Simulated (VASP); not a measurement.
**LuPd: equation of state with PBE**

The system is LuPd.

```xyz
2
Lattice="3.4150 0.0000 0.0000 0.0000 3.4150 0.0000 0.0000 0.0000 3.4150" Properties=species:S:1:pos:R:3 pbc="T T T"
Lu    0.0000    0.0000    0.0000
Pd    1.7075    1.7075    1.7075
```

```json
{"Program": "VASP 6.6.1", "Task": "equation of state", "Functional": "PBE", "Potentials or basis": "VASP PAW PBE potentials, release 64 (Lu, Pd)", "Cutoff": "520 eV", "k mesh": "8 × 8 × 8", "Occupations": "fermi-dirac, width 0.05 eV", "Spin": "no spin polarisation"}
```

```yaml
Equilibrium_volume: 20.57 Å³/atom
Bulk_modulus: 99 GPa
Pressure_derivative_of_the_bulk_modulus: 4.6
```

Energy against volume, from the lowest point:
```csv
volume (Å³/atom),energy (meV/atom)
18.718,60.85
19.117,35.89
19.515,18.03
19.913,6.51
20.312,0.70
20.710,0.00
21.108,3.86
```

All runs of the series together: 7.2 min on 1 thread of AMD EPYC 7R43 64-Core Processor (Zen 3), with other jobs on the host.

The run has no spin-orbit coupling, so splittings on Lu are missing. PBE usually gives volumes a little too large and moduli too small.
